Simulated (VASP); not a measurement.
# ZnCu2SnS4: formation energy of Sn on the Cu site, part 4 of 5

Wanted: what Sn on the Cu site costs in ZnCu2SnS4 and how the lattice relaxes round it. The start is a cell from a database of measured crystal structures.

VASP 6.6.1, plane waves and PAW; the level of theory is named at each step.

So far. Step 5 (Reference Cu): The run ended after 9 ionic steps, 0.000 eV above its first step, once forces and stress met EDIFFG = -0.02. Step 5 (Reference Cu): Energy at zero smearing: -3.72707 eV.

## 6. Relaxing the defect

This step: PBE, no spin polarisation; plane waves and PAW (Sn, Zn, Cu, S) (VASP 6.6.1).

System of this step: Zn4Cu7Sn5S16. The cell holds 32 atoms: 5 Sn, 4 Zn, 7 Cu and 16 S. Cell: a = 10.917 Å, b = 7.737 Å, c = 13.381 Å, α = 90.0°, β = 144.7°, γ = 90.0°. It derives from ZnCu2SnS4. Nearest the centre at fractional (0.500, 0.750, 0.250): Sn5 at 0.00 Å, S31 at 2.32 Å, S17 at 2.32 Å, S27 at 2.32 Å, S21 at 2.32 Å, Sn4 at 3.86 Å, Cu14 at 3.86 Å, Sn3 at 3.86 Å.

The host is treated as a metal, since its gap is under 0.3 eV or closed. The run keeps 4 symmetry operations, which cuts the number of k-points but bars distortions that break them. The atoms relax at the host's fixed cell.

File INCAR:

```
SYSTEM = Zn4Cu7Sn5S16
PREC = Normal
ENCUT = 300
EDIFF = 1E-05
NELM = 120
ISMEAR = 1
SIGMA = 0.2
LREAL = Auto
ALGO = Fast
GGA = PE
NBANDS = 144
LASPH = .TRUE.
LORBIT = 11
LWAVE = False
LCHARG = .TRUE.
KPAR = 4
IBRION = 2
NSW = 50
ISIF = 2
EDIFFG = -0.03
POTIM = 0.4
MAXMIX = 40
ISYM = 2
```

File POSCAR:

```
Zn4Cu7Sn5S16
1.0
    0.0000000000      0.0000000000     10.9167543970
    5.4710511328     -5.4710511312      0.0000000000
    5.4710511312      5.4710511328    -10.9167543970
Sn Zn Cu S
5 4 7 16
Direct
    0.5000000000      0.0000000000      0.0000000000
    0.5000000000      0.0000000000      0.5000000000
    0.0000000000      0.5000000000      0.0000000000
    0.0000000000      0.5000000000      0.5000000000
    0.5000000000      0.7500000000      0.2500000000
    0.5000000000      0.2500000000      0.2500000000
    0.5000000000      0.2500000000      0.7500000000
    0.0000000000      0.7500000000      0.2500000000
    0.0000000000      0.7500000000      0.7500000000
    0.5000000000      0.7500000000      0.7500000000
    0.0000000000      0.2500000000      0.2500000000
    0.0000000000      0.2500000000      0.7500000000
    0.0000000000      0.0000000000      0.0000000000
    0.0000000000      0.0000000000      0.5000000000
    0.5000000000      0.5000000000      0.0000000000
    0.5000000000      0.5000000000      0.5000000000
    0.6325655100      0.9963050500      0.2619928700
    0.6325655100      0.9963050500      0.7619928700
    0.1325655100      0.4963050500      0.2619928700
    0.1325655100      0.4963050500      0.7619928700
    0.6257324100      0.7380071300      0.4963050500
    0.6257324100      0.7380071300      0.9963050500
    0.1257324100      0.2380071300      0.4963050500
    0.1257324100      0.2380071300      0.9963050500
    0.1085797700      0.0036949500      0.2380071300
    0.1085797700      0.0036949500      0.7380071300
    0.6085797700      0.5036949500      0.2380071300
    0.6085797700      0.5036949500      0.7380071300
    0.6331223100      0.2619928700      0.0036949500
    0.6331223100      0.2619928700      0.5036949500
    0.1331223100      0.7619928700      0.0036949500
    0.1331223100      0.7619928700      0.5036949500
```

File KPOINTS:

```
Automatic mesh
0
Gamma
4 4 4
0 0 0
```

PAW data sets: Sn, Zn, Cu and S (PBE family, release 64).

Launch:

```console
$ mpirun -np 4 vasp_std
```

What it wrote:

```text
[... set-up lines as in an earlier step ...]
 entering main loop
       N       E                     dE             d eps       ncg     rms          rms(c)
DAV:   1     0.188326242038E+04    0.18833E+04   -0.70346E+04  5184   0.119E+03
DAV:   2     0.212417533448E+03   -0.16708E+04   -0.15939E+04  5256   0.346E+02
DAV:   3    -0.103441197328E+03   -0.31586E+03   -0.30309E+03  6920   0.164E+02
DAV:   4    -0.135500120636E+03   -0.32059E+02   -0.31317E+02  8160   0.588E+01
[...]
RMM:  17    -0.125998694532E+03   -0.18905E-04   -0.55823E-04  6426   0.551E-02    0.265E-02
RMM:  18    -0.125998706662E+03   -0.12129E-04   -0.14303E-04  4365   0.221E-02    0.121E-02
RMM:  19    -0.125998709874E+03   -0.32126E-05   -0.77605E-05  3911   0.274E-02
   1 F= -.12599871E+03 E0= -.12599315E+03  d E =-.125999E+03
[... from here on, the cycles between the ionic steps are left out ...]
   2 F= -.12714529E+03 E0= -.12714032E+03  d E =-.114658E+01
   3 F= -.12774559E+03 E0= -.12774263E+03  d E =-.174688E+01
   4 F= -.12776903E+03 E0= -.12776568E+03  d E =-.177032E+01
   5 F= -.12800698E+03 E0= -.12800648E+03  d E =-.237945E+00
   6 F= -.12814995E+03 E0= -.12815473E+03  d E =-.380915E+00
   7 F= -.12815419E+03 E0= -.12815847E+03  d E =-.385161E+00
   8 F= -.12826765E+03 E0= -.12827202E+03  d E =-.113460E+00
   9 F= -.12828231E+03 E0= -.12828647E+03  d E =-.128119E+00
  10 F= -.12831226E+03 E0= -.12831631E+03  d E =-.299466E-01
  11 F= -.12831278E+03 E0= -.12831682E+03  d E =-.304681E-01
  12 F= -.12832164E+03 E0= -.12832561E+03  d E =-.885460E-02
 trial-energy change:   -0.008855  1 .order   -0.008708   -0.010887   -0.006529
 step:   3.9274(harm=  4.7656)  dis= 0.02465  next Energy=  -128.325265 (dE=-0.125E-01)
[...]
N       E                     dE             d eps       ncg     rms          rms(c)
DAV:   1    -0.128319366101E+03    0.22664E-02   -0.24081E+00  5320   0.364E+00    0.521E-01
 hard stop encountered!  aborting job ...
 -----------------------------------------------------------------------------
|                                                                             |
|           W    W    AA    RRRRR   N    N  II  N    N   GGGG   !!!           |
|           W    W   A  A   R    R  NN   N  II  NN   N  G    G  !!!           |
|           W    W  A    A  R    R  N N  N  II  N N  N  G       !!!           |
|           W WW W  AAAAAA  RRRRR   N  N N  II  N  N N  G  GGG   !            |
|           WW  WW  A    A  R   R   N   NN  II  N   NN  G    G                |
|           W    W  A    A  R    R  N    N  II  N    N   GGGG   !!!           |
|                                                                             |
|     The electronic self-consistency was not achieved in the given           |
|     number of steps (NELM). The forces and other quantities evaluated       |
|     might not be reliable so examine the results carefully. If you find     |
|     spurious results, we suggest increasing NELM, if you were close to      |
|     convergence or switching to a different ALGO or adjusting the           |
|     density mixing parameters otherwise.                                    |
|                                                                             |
 -----------------------------------------------------------------------------

 soft stop encountered!  aborting job ...
```

The job ended after 51 min (4 MPI ranks of AMD EPYC 7R43, shared host).

The steps of the relaxation:

```tsv
step	energy less that of the first step (eV)	largest force (eV/Å)
1	0.0000	2.5937
2	-1.1466	1.5450
3	-1.7469	0.9433
4	-1.7703	0.8533
5	-2.0083	0.7054
6	-2.1512	0.5345
7	-2.1555	0.4628
8	-2.2689	0.2795
9	-2.2836	0.2482
10	-2.3135	0.1439
11	-2.3141	0.1584
12	-2.3229	0.1289
```

The atoms that moved most (Å):

```tsv
atom	dx	dy	dz	length
S31	-0.195	-0.217	-0.243	0.380
S27	-0.217	0.195	0.243	0.380
S17	0.217	-0.195	0.243	0.380
S21	0.195	0.217	-0.243	0.380
Sn2	0.083	-0.029	-0.100	0.133
Sn3	-0.083	0.029	-0.100	0.133
Sn4	0.029	0.083	0.100	0.133
Sn1	-0.029	-0.083	0.100	0.133
```

Final coordinates:

```
Sn Zn Cu S
1.0
     0.00000    0.00000   10.91675
     5.47105   -5.47105    0.00000
     5.47105    5.47105  -10.91675
Sn Zn Cu S
5 4 7 16
Cartesian
  -0.0288 -0.0830 5.5588
  2.8185 2.7067 -0.1004
  2.6526 -2.7067 -0.1004
  5.4998 0.0830 -5.3580
  5.4711 -2.7355 2.7292
  2.7355 0.0000 2.6291
  5.4711 2.7355 -2.7292
  5.4711 -2.7355 -2.7292
  8.2066 0.0000 -8.0875
  8.2066 0.0000 -2.7258
  2.7355 0.0000 -2.7325
  5.4711 2.7355 -8.1876
  0.0584 -0.0501 -0.0637
  2.7856 2.7939 -5.3946
  2.6855 -2.7939 5.5221
  5.4127 0.0501 -0.0637
  7.1012 -4.2124 4.2887
  9.6659 -1.2633 -1.4792
  4.1645 -1.2631 -1.4427
  6.8932 1.4873 -6.8795
  6.9479 -1.1054 1.1697
  9.4697 1.4290 -4.0157
  3.9988 1.4593 -3.9792
  6.7193 4.1577 -9.4956
  1.3065 1.2631 -1.4427
  4.0489 3.9838 -6.8795
  3.8409 -1.2586 4.2887
  6.7473 1.2633 -1.4792
  1.4722 -1.4593 6.9376
  4.2228 1.3134 1.4212
  3.9942 -4.3657 1.1697
  6.9435 -1.4290 -4.0157
```

The run met its time limit with a largest force of 0.13 eV/Å at its last finished step, so it is continued.

## 7. Going on with the relaxation

The relaxation goes on from where it stopped.

Changes to INCAR since step 6:

```diff
@@ -20,3 +20,3 @@
 EDIFFG = -0.03
-POTIM = 0.4
+POTIM = 0.25
 MAXMIX = 40
```

File POSCAR:

```
Zn4Cu7Sn5S16
1.0
    0.0000000000      0.0000000000     10.9167543970
    5.4710511328     -5.4710511312      0.0000000000
    5.4710511312      5.4710511328    -10.9167543970
Sn Zn Cu S
5 4 7 16
Direct
    0.4989815933      0.0049509435      0.9897867542
    0.4957561044      0.0102132458      0.5049509435
    0.9858542174      0.4897867542      0.9950490565
    0.0194080849      0.4950490565      0.5102132458
    0.5000000000      0.7500000000      0.2500000000
    0.4908307656      0.2500000000      0.2500000000
    0.5000000000      0.2500000000      0.7500000000
    0.0000000000      0.7500000000      0.2500000000
    0.0091692344      0.7500000000      0.7500000000
    0.5003069919      0.7500000000      0.7500000000
    0.9996930081      0.2500000000      0.2500000000
    0.0000000000      0.2500000000      0.7500000000
    0.9949204775      0.0099105222      0.0007598995
    0.0157499442      0.9992401005      0.5099105222
    0.4959288998      0.5007598995      0.9900894778
    0.4934006784      0.4900894778      0.4992401005
    0.6568611462      0.0339545552      0.2640085184
    0.6324172641      0.9988172211      0.7679151345
    0.1330044408      0.4960296965      0.2651596206
    0.1357120496      0.4940452758      0.7658933667
    0.6411019274      0.7359914816      0.5339545552
    0.6281848763      0.7348403794      0.9960296965
    0.1343150915      0.2320848655      0.4988172211
    0.1242265930      0.2341066333      0.9940452758
    0.1026851997      0.0039703035      0.2348403794
    0.1039253161      0.0059547242      0.7341066333
    0.6288441095      0.4660454448      0.2359914816
    0.5965869952      0.5011827789      0.7320848655
    0.6366806492      0.2679151345      0.0011827789
    0.6361360413      0.2658933667      0.5059547242
    0.0731928169      0.7640085184      0.9660454448
    0.1361254832      0.7651596206      0.5039703035
```

KPOINTS is that of step 6.

Launch:

```console
$ mpirun -np 4 vasp_std
```

What it wrote:

```text
[... set-up lines as in an earlier step ...]
 entering main loop
       N       E                     dE             d eps       ncg     rms          rms(c)
DAV:   1     0.187499194146E+04    0.18750E+04   -0.70353E+04  5184   0.119E+03
DAV:   2     0.211732411060E+03   -0.16633E+04   -0.15910E+04  5232   0.346E+02
DAV:   3    -0.106040679382E+03   -0.31777E+03   -0.30387E+03  6936   0.164E+02
DAV:   4    -0.138095873189E+03   -0.32055E+02   -0.31371E+02  8104   0.595E+01
DAV:   5    -0.138854722776E+03   -0.75885E+00   -0.75267E+00  8024   0.109E+01    0.364E+01
RMM:   6    -0.136844019748E+03    0.20107E+01   -0.15451E+02  5353   0.635E+01    0.244E+01
RMM:   7    -0.127851761696E+03    0.89923E+01   -0.56088E+01  5667   0.394E+01    0.148E+01
RMM:   8    -0.129077401668E+03   -0.12256E+01   -0.12826E+01  6151   0.118E+01    0.754E+00
RMM:   9    -0.128467853395E+03    0.60955E+00   -0.66227E+00  5504   0.128E+01    0.332E+00
RMM:  10    -0.128327283534E+03    0.14057E+00   -0.14825E+00  5674   0.490E+00    0.170E+00
RMM:  11    -0.128312133791E+03    0.15150E-01   -0.62472E-01  6818   0.249E+00    0.942E-01
RMM:  12    -0.128327425939E+03   -0.15292E-01   -0.26034E-01  6053   0.993E-01    0.654E-01
RMM:  13    -0.128324675378E+03    0.27506E-02   -0.85541E-02  6323   0.898E-01    0.323E-01
RMM:  14    -0.128322554953E+03    0.21204E-02   -0.12487E-02  5855   0.398E-01    0.239E-01
RMM:  15    -0.128321578180E+03    0.97677E-03   -0.66758E-03  6808   0.210E-01    0.150E-01
RMM:  16    -0.128321603220E+03   -0.25040E-04   -0.15437E-03  6800   0.872E-02    0.969E-02
RMM:  17    -0.128321744087E+03   -0.14087E-03   -0.61542E-04  5364   0.105E-01    0.795E-02
RMM:  18    -0.128321608492E+03    0.13559E-03   -0.47741E-04  5835   0.910E-02    0.104E-02
RMM:  19    -0.128321628774E+03   -0.20282E-04   -0.22391E-04  5304   0.288E-02    0.145E-02
RMM:  20    -0.128321628801E+03   -0.26776E-07   -0.41683E-05  3719   0.239E-02
   1 F= -.12832163E+03 E0= -.12832561E+03  d E =-.128322E+03
 curvature:   0.00 expect dE= 0.000E+00 dE for cont linesearch  0.000E+00
 trial: gam= 0.00000 g(F)=  0.164E-02 g(S)=  0.000E+00 ort = 0.000E+00 (trialstep = 0.100E+01)
 search vector abs. value=  0.164E-02
 bond charge predicted
       N       E                     dE             d eps       ncg     rms          rms(c)
DAV:   1    -0.128323007994E+03   -0.13792E-02   -0.11314E-01  5648   0.738E-01    0.891E-02
RMM:   2    -0.128323168796E+03   -0.16080E-03   -0.16839E-03  6184   0.169E-01    0.545E-02
RMM:   3    -0.128323202921E+03   -0.34125E-04   -0.62561E-04  6355   0.814E-02    0.512E-02
RMM:   4    -0.128323196499E+03    0.64217E-05   -0.97219E-05  4880   0.379E-02
   2 F= -.12832320E+03 E0= -.12832717E+03  d E =-.156770E-02
[... from here on, the cycles between the ionic steps are left out ...]
   3 F= -.12832659E+03 E0= -.12833053E+03  d E =-.495843E-02
   4 F= -.12832799E+03 E0= -.12833186E+03  d E =-.636067E-02
   5 F= -.12832835E+03 E0= -.12833225E+03  d E =-.671999E-02
   6 F= -.12833005E+03 E0= -.12833395E+03  d E =-.169675E-02
   7 F= -.12833362E+03 E0= -.12833754E+03  d E =-.527508E-02
   8 F= -.12833453E+03 E0= -.12833848E+03  d E =-.618329E-02
   9 F= -.12833515E+03 E0= -.12833908E+03  d E =-.679746E-02
  10 F= -.12833683E+03 E0= -.12834073E+03  d E =-.168073E-02
  11 F= -.12833899E+03 E0= -.12834279E+03  d E =-.384690E-02
 curvature:  -9.91 expect dE=-0.757E-02 dE for cont linesearch -0.839E-05
 trial: gam= 0.75925 g(F)=  0.765E-03 g(S)=  0.000E+00 ort =-0.423E-04 (trialstep = 0.324E+01)
 search vector abs. value=  0.192E-02
 bond charge predicted
       N       E                     dE             d eps       ncg     rms          rms(c)
DAV:   1    -0.128337007923E+03    0.19893E-02   -0.13296E+00  5568   0.297E+00    0.303E-01
RMM:   2    -0.128341816682E+03   -0.48088E-02   -0.41237E-02  6486   0.747E-01    0.322E-01
RMM:   3    -0.128340952040E+03    0.86464E-03   -0.69347E-03  6102   0.261E-01    0.142E-01
RMM:   4    -0.128340532098E+03    0.41994E-03   -0.26199E-03  7109   0.122E-01    0.953E-02
RMM:   5    -0.128340433521E+03    0.98578E-04   -0.50807E-04  6547   0.685E-02    0.509E-02
RMM:   6    -0.128340430490E+03    0.30304E-05   -0.31902E-04  6317   0.458E-02    0.656E-02
RMM:   7    -0.128340421915E+03    0.85749E-05   -0.46308E-05  4264   0.317E-02
  12 F= -.12834042E+03 E0= -.12834420E+03  d E =-.142876E-02
 trial-energy change:   -0.001429  1 .order   -0.001460   -0.002370   -0.000551
 step:   4.2159(harm=  4.2159)  dis= 0.00720  next Energy=  -128.340537 (dE=-0.154E-02)
 reached required accuracy - stopping structural energy minimisation
```

Elapsed: 43 min, on 4 MPI ranks; peak memory 2.8 GiB; 2.8 h of CPU time.

(Part 4 of 5 ends here.)

[Lines on the potential files, build, host, timing and source positions are cut from VASP's logs without a mark.]

[Logs are printed without paths, hosts, clocks, repeated set-up lines and the standing remarks that a program may print on its own settings, such as how far it seeks lower states.]

[Hosts, paths, dates, database ids (printed as entryN), source tags and the programs' standing remarks are cut or masked in the printed files.]

[In band tables of VASP the shares of atoms and orbitals are scaled to a sum of 1 inside the atoms' spheres.]

[Runs that stopped without an error message from VASP are left out.]
